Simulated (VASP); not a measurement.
# SrCu2Sb2 (P4/nmm) in VASP: a series of runs

SrCu2Sb2 is run at these levels: PBEsol; tasks: single point, relaxation of shape and atoms at fixed volume.

Everything below comes from runs of VASP 6.6.1. Logs are shortened: lines on timing, memory, paths and dates and some standing lists are left out, and cuts for length are marked.

### Step 1. The cell of the first run

The structure is tetragonal, space group P4/nmm (No. 129). The conventional cell has a = 4.565 Å, b = 4.565 Å, c = 10.750 Å, α = 90.00°, β = 90.00°, γ = 90.00°. Sr (site symmetry 4mm) has 9 Cu at 3.42 to 4.26 Å and 9 Sb at 3.43 to 3.92 Å and 4 Sr at 4.57 Å within 4.6 Å. Within 3.6 Å of Cu (site symmetry 4mm) lie 5 Sb at 2.57 to 2.69 Å and 4 Sr at 3.52 Å. Cu (site symmetry -4m2) has 4 Sb at 2.67 Å and 4 Cu at 3.23 Å and 4 Sr at 3.42 Å within 3.5 Å. Sb (site symmetry 4mm) has 5 Cu at 2.57 to 2.67 Å and 4 Sr at 3.43 Å within 3.5 Å. Within 3.7 Å of Sb (site symmetry -4m2) lie 4 Cu at 2.69 Å and 4 Sb at 3.23 Å and 4 Sr at 3.64 Å.

### Step 2. Single point, PBEsol (22.40 Å³/atom)

File INCAR:

```
SYSTEM = SrCu2Sb2
PREC     = Accurate       ! precision mode
ENCUT    = 520            ! plane-wave cutoff, eV
EDIFF    = 1E-7           ! SCF threshold, eV
ISMEAR   = 0              ! smearing method
SIGMA    = 0.1            ! smearing width, eV
LREAL    = .False.        ! projectors in reciprocal space
LASPH    = .True.         ! aspherical terms in the spheres
NELM     = 100            ! most SCF steps
ALGO     = Fast           ! electronic algorithm
ISIF     = 2              ! what is computed and relaxed
LWAVE    = .False.        ! write WAVECAR
LCHARG   = .True.         ! write CHGCAR
GGA      = PS             ! functional
LELF     = .True.         ! ELF
LVHAR    = .True.       
NBANDS   = 53             ! bands
```

File KPOINTS:

```
regular mesh
0
Gamma
  8 8 4
  0 0 0
```

File POSCAR:

```
SrCu2Sb2
1.0
    4.5651437816      0.0000000000      0.0000000000
    0.0000000000      4.5651437816      0.0000000000
    0.0000000000      0.0000000000     10.7501118089
Sr Cu Sb
2 4 4
Direct
    0.5000000000      0.0000000000      0.2366048450
    0.0000000000      0.5000000000      0.7633951550
    0.5000000000      0.0000000000      0.6328044867
    0.0000000000      0.0000000000      0.0000000000
    0.0000000000      0.5000000000      0.3671955133
    0.5000000000      0.5000000000      0.0000000000
    0.0000000000      0.5000000000      0.1282794031
    0.5000000000      0.5000000000      0.5000000000
    0.0000000000      0.0000000000      0.5000000000
    0.5000000000      0.0000000000      0.8717205969
```

Potentials or basis: VASP PAW PBE potentials, release 64 (Sr_sv, Cu, Sb).

Run with:

```sh
$ cat potpaw_PBE.64/Sr_sv/POTCAR potpaw_PBE.64/Cu/POTCAR potpaw_PBE.64/Sb/POTCAR > POTCAR
$ mpirun -np 1 vasp_std > vasp.out
```

OUTCAR:

```text
SYSTEM = SrCu2Sb2
   PREC = Accurate
   ENCUT = 520
   EDIFF = 1E-7
   ISMEAR = 0
   LREAL = .False.
   LASPH = .True.
   NELM = 100
   ISIF = 2
   GGA = PS

 ion  position               nearest neighbor table
   1  0.500  0.000  0.237-   4 3.42   6 3.42   6 3.42   4 3.42   7 3.43   7 3.43   7 3.43   7 3.43
                             5 3.52   5 3.52   5 3.52   5 3.52   8 3.64   9 3.64   9 3.64   8 3.64
   2  0.000  0.500  0.763-   4 3.42   6 3.42   4 3.42   6 3.42  10 3.43  10 3.43  10 3.43  10 3.43
                             3 3.52   3 3.52   3 3.52   3 3.52   8 3.64   9 3.64   8 3.64   9 3.64
   3  0.500  0.000  0.633-  10 2.57   9 2.69   8 2.69   8 2.69   9 2.69   2 3.52   2 3.52   2 3.52
                             2 3.52
   4  0.000  0.000  0.000-   7 2.67  10 2.67   7 2.67  10 2.67   2 3.42   1 3.42   1 3.42   2 3.42

   5  0.000  0.500  0.367-   7 2.57   8 2.69   9 2.69   9 2.69   8 2.69   1 3.52   1 3.52   1 3.52
                             1 3.52
   6  0.500  0.500  0.000-   7 2.67  10 2.67  10 2.67   7 2.67   1 3.42   1 3.42   2 3.42   2 3.42

   7  0.000  0.500  0.128-   5 2.57   4 2.67   6 2.67   4 2.67   6 2.67   1 3.43   1 3.43   1 3.43
                             1 3.43   2 3.92
   8  0.500  0.500  0.500-   3 2.69   5 2.69   3 2.69   5 2.69   9 3.23   9 3.23   9 3.23   9 3.23
                             2 3.64   1 3.64   2 3.64   1 3.64
   9  0.000  0.000  0.500-   3 2.69   5 2.69   5 2.69   3 2.69   8 3.23   8 3.23   8 3.23   8 3.23
                             1 3.64   2 3.64   2 3.64   1 3.64
  10  0.500  0.000  0.872-   3 2.57   4 2.67   6 2.67   6 2.67   4 2.67   2 3.43   2 3.43   2 3.43
                             2 3.43   1 3.92

  LATTYP: Found a simple tetragonal cell.
 ALAT       =     4.5651437816
 C/A-ratio  =     2.3548243655

  Lattice vectors:

 A1 = (   4.5651437816,   0.0000000000,   0.0000000000)
 A2 = (   0.0000000000,   4.5651437816,   0.0000000000)
 A3 = (   0.0000000000,   0.0000000000,  10.7501118089)

Analysis of symmetry for initial positions (statically):
=====================================================================
 Subroutine PRICEL returns:
 Original cell was already a primitive cell.

 Routine SETGRP: Setting up the symmetry group for a
 simple tetragonal supercell.

 Subroutine GETGRP returns: Found 16 space group operations
 (whereof  8 operations were pure point group operations)
 out of a pool of 16 trial point group operations.

The static configuration has the point symmetry D_2d.
 The point group associated with its full space group is D_4h.

Analysis of symmetry for dynamics (positions and initial velocities):
=====================================================================
 Subroutine PRICEL returns:
 Original cell was already a primitive cell.

 Routine SETGRP: Setting up the symmetry group for a
 simple tetragonal supercell.

 Subroutine GETGRP returns: Found 16 space group operations
 (whereof  8 operations were pure point group operations)
 out of a pool of 16 trial point group operations.

The dynamic configuration has the point symmetry D_2d.
 The point group associated with its full space group is D_4h.

 Subroutine INISYM returns: Found 16 space group operations
 (whereof  8 operations are pure point group operations),
 and found     1 'primitive' translations

----------------------------------------------------------------------------------------

                                     Primitive cell

  volume of cell :     224.0381

  direct lattice vectors                    reciprocal lattice vectors
     4.565143782  0.000000000  0.000000000     0.219051151  0.000000000  0.000000000
     0.000000000  4.565143782  0.000000000     0.000000000  0.219051151  0.000000000
     0.000000000  0.000000000 10.750111809     0.000000000  0.000000000  0.093022288

  length of vectors
     4.565143782  4.565143782 10.750111809     0.219051151  0.219051151  0.093022288

  position of ions in fractional coordinates (direct lattice)
     0.500000000  0.000000000  0.236604845
[... 50 lines left out ...]
   NUPDOWN=      -1.0000    fix difference up-down
   EMIN   =  10.00;   EMAX   =-10.00  energy-range for DOS
   EFERMI =   0.00;   METHOD = LEGACY
   ISMEAR =     0;   SIGMA  =   0.10  broadening in eV -4-tet -1-fermi 0-gaus
   EFERMI_NEDOS =   21; number of points for ismear=-14 and -15
   IALGO  =     68    algorithm
   IMIX   =      4    mixing-type and parameters
     AMIX     =   0.40;   BMIX     =  1.00
     AMIX_MAG =   1.60;   BMIX_MAG =  1.00
  volume/ion in A,a.u.               =      22.40       151.19
  Fermi-wavevector in a.u.,A,eV,Ry     =   1.180485  2.230794 18.960342  1.393546
  Thomas-Fermi vector in A             =   2.316777
   LORBIT       =      0    0 simple, 1 ext, 2 COOP (PROOUT), +10 PAW based schemes
   GGA     = PS    functional components
   LHFCALC =     F    Hartree Fock is set to
   AEXX    =    0.0000 exact exchange contribution
   IVDW    =     0    specifies the selected vdW correction
   LEPSILON=     F    determine dielectric tensor
   LRPA    =     F    only Hartree local field effects (RPA)
 non-spin polarized calculation
 RMM-DIIS sequential band-by-band and
 Gauss-broadening in eV      SIGMA  =   0.10
  energy-cutoff  :      520.00
  volume of cell :      224.04
 maximum number of plane-waves:      6072
 NGX is ok and might be reduce to    36
   NGX = 17   NGY = 17   NGZ = 39

 number of electron      83.9999971 magnetization

 Free energy of the ion-electron system (eV)
  ---------------------------------------------------
  ext. energy  EPLUGINS =         0.00000000
  ---------------------------------------------------
  free energy    TOTEN  =       -43.69887875 eV

  energy without entropy =      -43.68145408  energy(sigma->0) =      -43.69016641

 E-fermi :   6.4359     XC(G=0): -10.4081

 val. band max:        6.4299216111   @ k =   0.3750   0.0000   0.5000
 cond. band min:       6.4612615463   @ k =   0.2500   0.0000   0.0000
 fundamental gap:      0.0313399352
 Fermi energy:         6.4359399324

 k-point     1 :       0.0000    0.0000    0.0000
  band No.  band energies     occupation
      1     -29.0194      2.00000
      2     -29.0192      2.00000
      3     -11.1466      2.00000
      4     -11.1193      2.00000
      5     -11.0471      2.00000
      6     -11.0471      2.00000
[... 45 lines left out ...]
     52       9.9870      0.00000
     53      10.4335      0.00000
[... 1286 lines left out ...]
     52      10.2089      0.00000
     53      10.8250      0.00000

 [... further k-points ...]
[... 5 lines left out ...]
  --------------------------------------------------------------------------------------
  -------------------------------------------------------------------------------------
  Total       -2.3753696     -2.3753696     -2.3523048      0.0000000      0.0000000      0.0000000
  in kB      -16.9871244    -16.9871244    -16.8221801      0.0000000      0.0000000      0.0000000
  external PRESSURE =     -16.9321430 kB  Pullay stress =       0.0000000 kB

 VOLUME and BASIS-vectors are now :
 -----------------------------------------------------------------------------
  energy-cutoff  :      520.00
  volume of cell :      224.04
      direct lattice vectors                 reciprocal lattice vectors
     4.565143782  0.000000000  0.000000000     0.219051151  0.000000000  0.000000000
     0.000000000  4.565143782  0.000000000     0.000000000  0.219051151  0.000000000
     0.000000000  0.000000000 10.750111809     0.000000000  0.000000000  0.093022288

 POSITION                                       TOTAL-FORCE (eV/Angst)
 -----------------------------------------------------------------------------------
      2.28257      0.00000      2.54353         0.000000     -0.000000     -0.004831
      0.00000      2.28257      8.20658        -0.000000     -0.000000      0.004831
      2.28257      0.00000      6.80272         0.000000     -0.000000      0.004654
      0.00000      0.00000      0.00000        -0.000000     -0.000000      0.000000
      0.00000      2.28257      3.94739        -0.000000     -0.000000     -0.004654
      2.28257      2.28257      0.00000        -0.000000      0.000000      0.000000
      0.00000      2.28257      1.37902        -0.000000     -0.000000      0.013368
      2.28257      2.28257      5.37506        -0.000000     -0.000000      0.000000
      0.00000      0.00000      5.37506        -0.000000      0.000000      0.000000
      2.28257      0.00000      9.37109         0.000000     -0.000000     -0.013368
 -----------------------------------------------------------------------------------
    total drift:                                0.000000      0.000000      0.000000

  FREE ENERGIE OF THE ION-ELECTRON SYSTEM (eV)
  ---------------------------------------------------
  free  energy   TOTEN  =       -43.6988787453 eV

  energy  without entropy=      -43.6814540816  energy(sigma->0) =      -43.69016641
```

It took 22 min on 1 thread of Intel Xeon 6975P-C (Granite Rapids), shared host; peak memory 0.63 GiB.

Results:

```yaml
Free_energy: -43.6989 eV
Pressure: -1.7 GPa
Largest_force: 0.013 eV/Å
Band_gap_on_the_k_mesh: zero (bands 42 and 43 overlap by 1.01 eV)
```

Forces in eV/Å, atoms in the order of the input:
```
Sr   0.000  0.000 -0.005
Sr   0.000  0.000  0.005
Cu   0.000  0.000  0.005
Cu   0.000  0.000  0.000
Cu   0.000  0.000 -0.005
Cu   0.000  0.000  0.000
Sb   0.000  0.000  0.013
Sb   0.000  0.000  0.000
Sb   0.000  0.000  0.000
Sb   0.000  0.000 -0.013
```

Caveat: the PAW data sets were made with another functional, which shifts forces and pressure a little; spin-orbit coupling is left out, which moves the levels of the heavy elements.

### Step 3. Relaxation of shape and atoms at fixed volume, PBEsol (19.79 Å³/atom)

This run uses another cell than the first one, of 19.79 Å³/atom.

File INCAR:

```
ALGO = Normal
EDIFF = 1E-7
EDIFFG = -0.01
ENCUT = 600
GGA = PS
GGA_COMPAT = F
IBRION = 2
ISIF = 4
ISMEAR = 0
LASPH = T
LCHARG = F
LREAL = F
LWAVE = F
NELM = 120
NELMIN = 4
NSW = 50
PREC = Accurate
SIGMA = 0.1
```

File KPOINTS:

```
k-points
0
Gamma
  8 8 4
```

File POSCAR:

```
SrCu2Sb2
1.0
    4.3789946846      0.0000000000      0.0000000000
    0.0000000000      4.3789946846      0.0000000000
    0.0000000000      0.0000000000     10.3223179147
Sr Cu Sb
2 4 4
Direct
    0.5000000000      0.0000000000      0.2384346079
    0.0000000000      0.5000000000      0.7615653921
    0.5000000000      0.0000000000      0.6333208589
    0.0000000000      0.0000000000      0.0000000000
    0.0000000000      0.5000000000      0.3666791411
    0.5000000000      0.5000000000      0.0000000000
    0.0000000000      0.5000000000      0.1289459564
    0.5000000000      0.5000000000      0.5000000000
    0.0000000000      0.0000000000      0.5000000000
    0.5000000000      0.0000000000      0.8710540436
```

Potentials or basis: VASP PAW PBE potentials, release 64 (Sr_sv, Cu, Sb).

Run with:

```sh
$ cat potpaw_PBE.64/Sr_sv/POTCAR potpaw_PBE.64/Cu/POTCAR potpaw_PBE.64/Sb/POTCAR > POTCAR
$ mpirun -np 1 vasp_std > vasp.out
```

Wall time 34 min (1 thread of Intel Xeon Platinum 8375C at 2.90GHz (Ice Lake), shared host); peak memory 0.66 GiB.

The run converged. Its results:

| Property | Result |
| --- | --- |
| Free energy | -43.2161 eV |
| Energy gained by relaxing | 0.1 meV/atom |
| Ionic steps | 5 |
| Pressure after relaxing | 8.8 GPa |
| Band gap on the k mesh | zero (bands 42 and 43 overlap by 1.21 eV) |

Forces in eV/Å, atoms in the order of the input:
```
Sr   0.000  0.000  0.002
Sr   0.000  0.000 -0.002
Cu   0.000  0.000  0.001
Cu   0.000  0.000  0.000
Cu   0.000  0.000 -0.001
Cu   0.000  0.000  0.000
Sb   0.000  0.000 -0.002
Sb   0.000  0.000  0.000
Sb   0.000  0.000  0.000
Sb   0.000  0.000  0.002
```

The path:
```tsv
step	energy change (eV)	largest force (eV/Å)	pressure (GPa)	volume (Å³)
1	0.0000	0.0634	8.83	197.94
2	-0.0004	0.0220	8.79	197.94
3	-0.0004	0.0217	8.78	197.94
4	-0.0006	0.0155	8.78	197.94
5	-0.0007	0.0024	8.79	197.94
```

Final structure:
```yaml
crystal:
  lattice:
    - [4.37524, 0.00000, 0.00000]
    - [0.00000, 4.37524, 0.00000]
    - [0.00000, 0.00000, 10.34006]
  atoms:
    - { symbol: Sr, position: [0.50000, 0.00000, 0.23903] }
    - { symbol: Sr, position: [0.00000, 0.50000, 0.76097] }
    - { symbol: Cu, position: [0.50000, 0.00000, 0.63401] }
    - { symbol: Cu, position: [0.00000, 0.00000, 0.00000] }
    - { symbol: Cu, position: [0.00000, 0.50000, 0.36599] }
    - { symbol: Cu, position: [0.50000, 0.50000, 0.00000] }
    - { symbol: Sb, position: [0.00000, 0.50000, 0.12917] }
    - { symbol: Sb, position: [0.50000, 0.50000, 0.50000] }
    - { symbol: Sb, position: [0.00000, 0.00000, 0.50000] }
    - { symbol: Sb, position: [0.50000, 0.00000, 0.87083] }
```

Levels at points of the mesh, in eV from the Fermi level:
| k point | band 38 | band 39 | band 40 | band 41 | band 42 | band 43 | band 44 | band 45 | band 46 | band 47 |
| --- | --- | --- | --- | --- | --- | --- | --- | --- | --- | --- |
| (0.00, 0.00, 0.00) | -2.17 | -0.01 | 0.06 | 0.18 | 0.48 | 0.48 | 0.51 | 2.14 | 2.14 | 2.27 |
| (0.50, 0.00, 0.00) | -1.69 | -1.45 | -1.45 | -0.64 | -0.64 | -0.40 | -0.40 | 2.02 | 2.02 | 3.10 |
| (0.50, 0.50, 0.00) | -3.01 | -2.40 | -2.40 | -2.06 | -2.06 | 2.18 | 2.18 | 2.73 | 2.73 | 3.20 |
| (0.00, 0.00, 0.50) | -1.79 | -1.24 | -0.25 | 0.51 | 0.81 | 0.81 | 0.81 | 1.31 | 1.71 | 1.71 |
| (0.50, 0.00, 0.50) | -1.74 | -0.82 | -0.82 | -0.27 | -0.27 | -0.26 | -0.26 | 1.66 | 1.66 | 2.17 |
| (0.50, 0.50, 0.50) | -3.00 | -2.39 | -2.39 | -2.11 | -2.11 | 1.22 | 1.22 | 3.17 | 3.17 | 4.27 |

Caveat: the PAW data sets were made with another functional, which shifts forces and pressure a little; spin-orbit coupling is left out, which moves the levels of the heavy elements.

### Step 4. Single point, PBEsol (23.93 Å³/atom)

This run uses another cell than the first one, of 23.93 Å³/atom.

File INCAR:

```
SYSTEM = SrCu2Sb2
  PREC = Accurate
  ENCUT = 600
  EDIFF = 1E-6
  ISMEAR = 0
  SIGMA = 0.1
  LREAL = .FALSE.
  LASPH = .TRUE.
  NELM = 120
  ALGO = Normal
  ISIF = 2
  LWAVE = .FALSE.
  LCHARG = .FALSE.
  GGA = PS
  NBANDS = 53
  GGA_COMPAT = .FALSE.
```

File KPOINTS:

```
regular mesh
0
G
  8 8 4
  0 0 0
```

File POSCAR:

```
SrCu2Sb2
1.0
    4.6675056437      0.0000000000      0.0000000000
    0.0000000000      4.6675056437      0.0000000000
    0.0000000000      0.0000000000     10.9826629614
Sr Cu Sb
2 4 4
Direct
    0.5000000000      0.0000000000      0.2342362520
    0.0000000000      0.5000000000      0.7657637480
    0.5000000000      0.0000000000      0.6316395171
    0.0000000000      0.0000000000      0.0000000000
    0.0000000000      0.5000000000      0.3683604829
    0.5000000000      0.5000000000      0.0000000000
    0.0000000000      0.5000000000      0.1279647246
    0.5000000000      0.5000000000      0.5000000000
    0.0000000000      0.0000000000      0.5000000000
    0.5000000000      0.0000000000      0.8720352754
```

Run with:

```sh
$ cat potpaw_PBE.64/Sr_sv/POTCAR potpaw_PBE.64/Cu/POTCAR potpaw_PBE.64/Sb/POTCAR > POTCAR
$ mpirun -np 1 vasp_std > vasp.out
```

Wall time 20 min (1 thread of Oxide Virtual Turin-like, shared host); peak memory 0.74 GiB.

Results (log left out):

```yaml
Free_energy: -43.3631 eV
Pressure: -5.1 GPa
Largest_force: 0.014 eV/Å
Band_gap_on_the_k_mesh: zero (bands 42 and 43 overlap by 0.92 eV)
```

Forces in eV/Å, atoms in the order of the input:
```
Sr   0.000  0.000  0.006
Sr   0.000  0.000 -0.006
Cu   0.000  0.000  0.014
Cu   0.000  0.000  0.000
Cu   0.000  0.000 -0.014
Cu   0.000  0.000  0.000
Sb   0.000  0.000 -0.001
Sb   0.000  0.000  0.000
Sb   0.000  0.000  0.000
Sb   0.000  0.000  0.001
```

Levels at points of the mesh, in eV from the Fermi level:
| k point | band 39 | band 40 | band 41 | band 42 | band 43 | band 44 | band 45 | band 46 |
| --- | --- | --- | --- | --- | --- | --- | --- | --- |
| (0.00, 0.00, 0.00) | 0.10 | 0.28 | 0.30 | 0.39 | 0.39 | 0.67 | 1.33 | 2.06 |
| (0.50, 0.00, 0.00) | -1.09 | -1.09 | -0.74 | -0.74 | -0.31 | -0.31 | 1.72 | 1.72 |
| (0.50, 0.50, 0.00) | -2.02 | -2.02 | -1.59 | -1.59 | 1.93 | 1.93 | 2.37 | 2.37 |
| (0.00, 0.00, 0.50) | -1.06 | -0.09 | 0.61 | 0.61 | 0.82 | 1.09 | 1.11 | 1.57 |
| (0.50, 0.00, 0.50) | -0.86 | -0.86 | -0.23 | -0.23 | -0.19 | -0.19 | 1.54 | 1.54 |
| (0.50, 0.50, 0.50) | -2.00 | -2.00 | -1.71 | -1.71 | 1.07 | 1.07 | 2.85 | 2.85 |

Caveat: the cell stands under tension; the PAW data sets were made with another functional, which shifts forces and pressure a little; spin-orbit coupling is left out, which moves the levels of the heavy elements.

### Step 5. Summary

```tsv
task	cell	cutoff (eV)	gap on the mesh (eV)	pressure (GPa)	largest force (eV/Å)
single point	a = 4.565, b = 4.565, c = 10.750 Å, 10 atoms, atomic positions A	520	none	-1.7	0.01
relaxation of shape and atoms at fixed volume	relaxed from a = 4.379, b = 4.379, c = 10.322 Å, 10 atoms, atomic positions B	600	none	8.8	-
single point	a = 4.668, b = 4.668, c = 10.983 Å, 10 atoms, atomic positions C	600	none	-5.1	0.01
```

Alike in all rows: level PBEsol; potentials or basis VASP PAW PBE potentials, release 64 (Sr_sv, Cu, Sb); no spin polarisation; k mesh 8 × 8 × 4; smearing gaussian 0.1 eV.

Caveats: the PAW data sets were made with another functional, which shifts forces and pressure a little; spin-orbit coupling is left out, which moves the levels of the heavy elements; the cell stands under tension (at least some runs).

Absolute energies hang on the potentials; compare differences alone.

The gap in the log of VASP goes by the Fermi energy; the results here count the filled bands.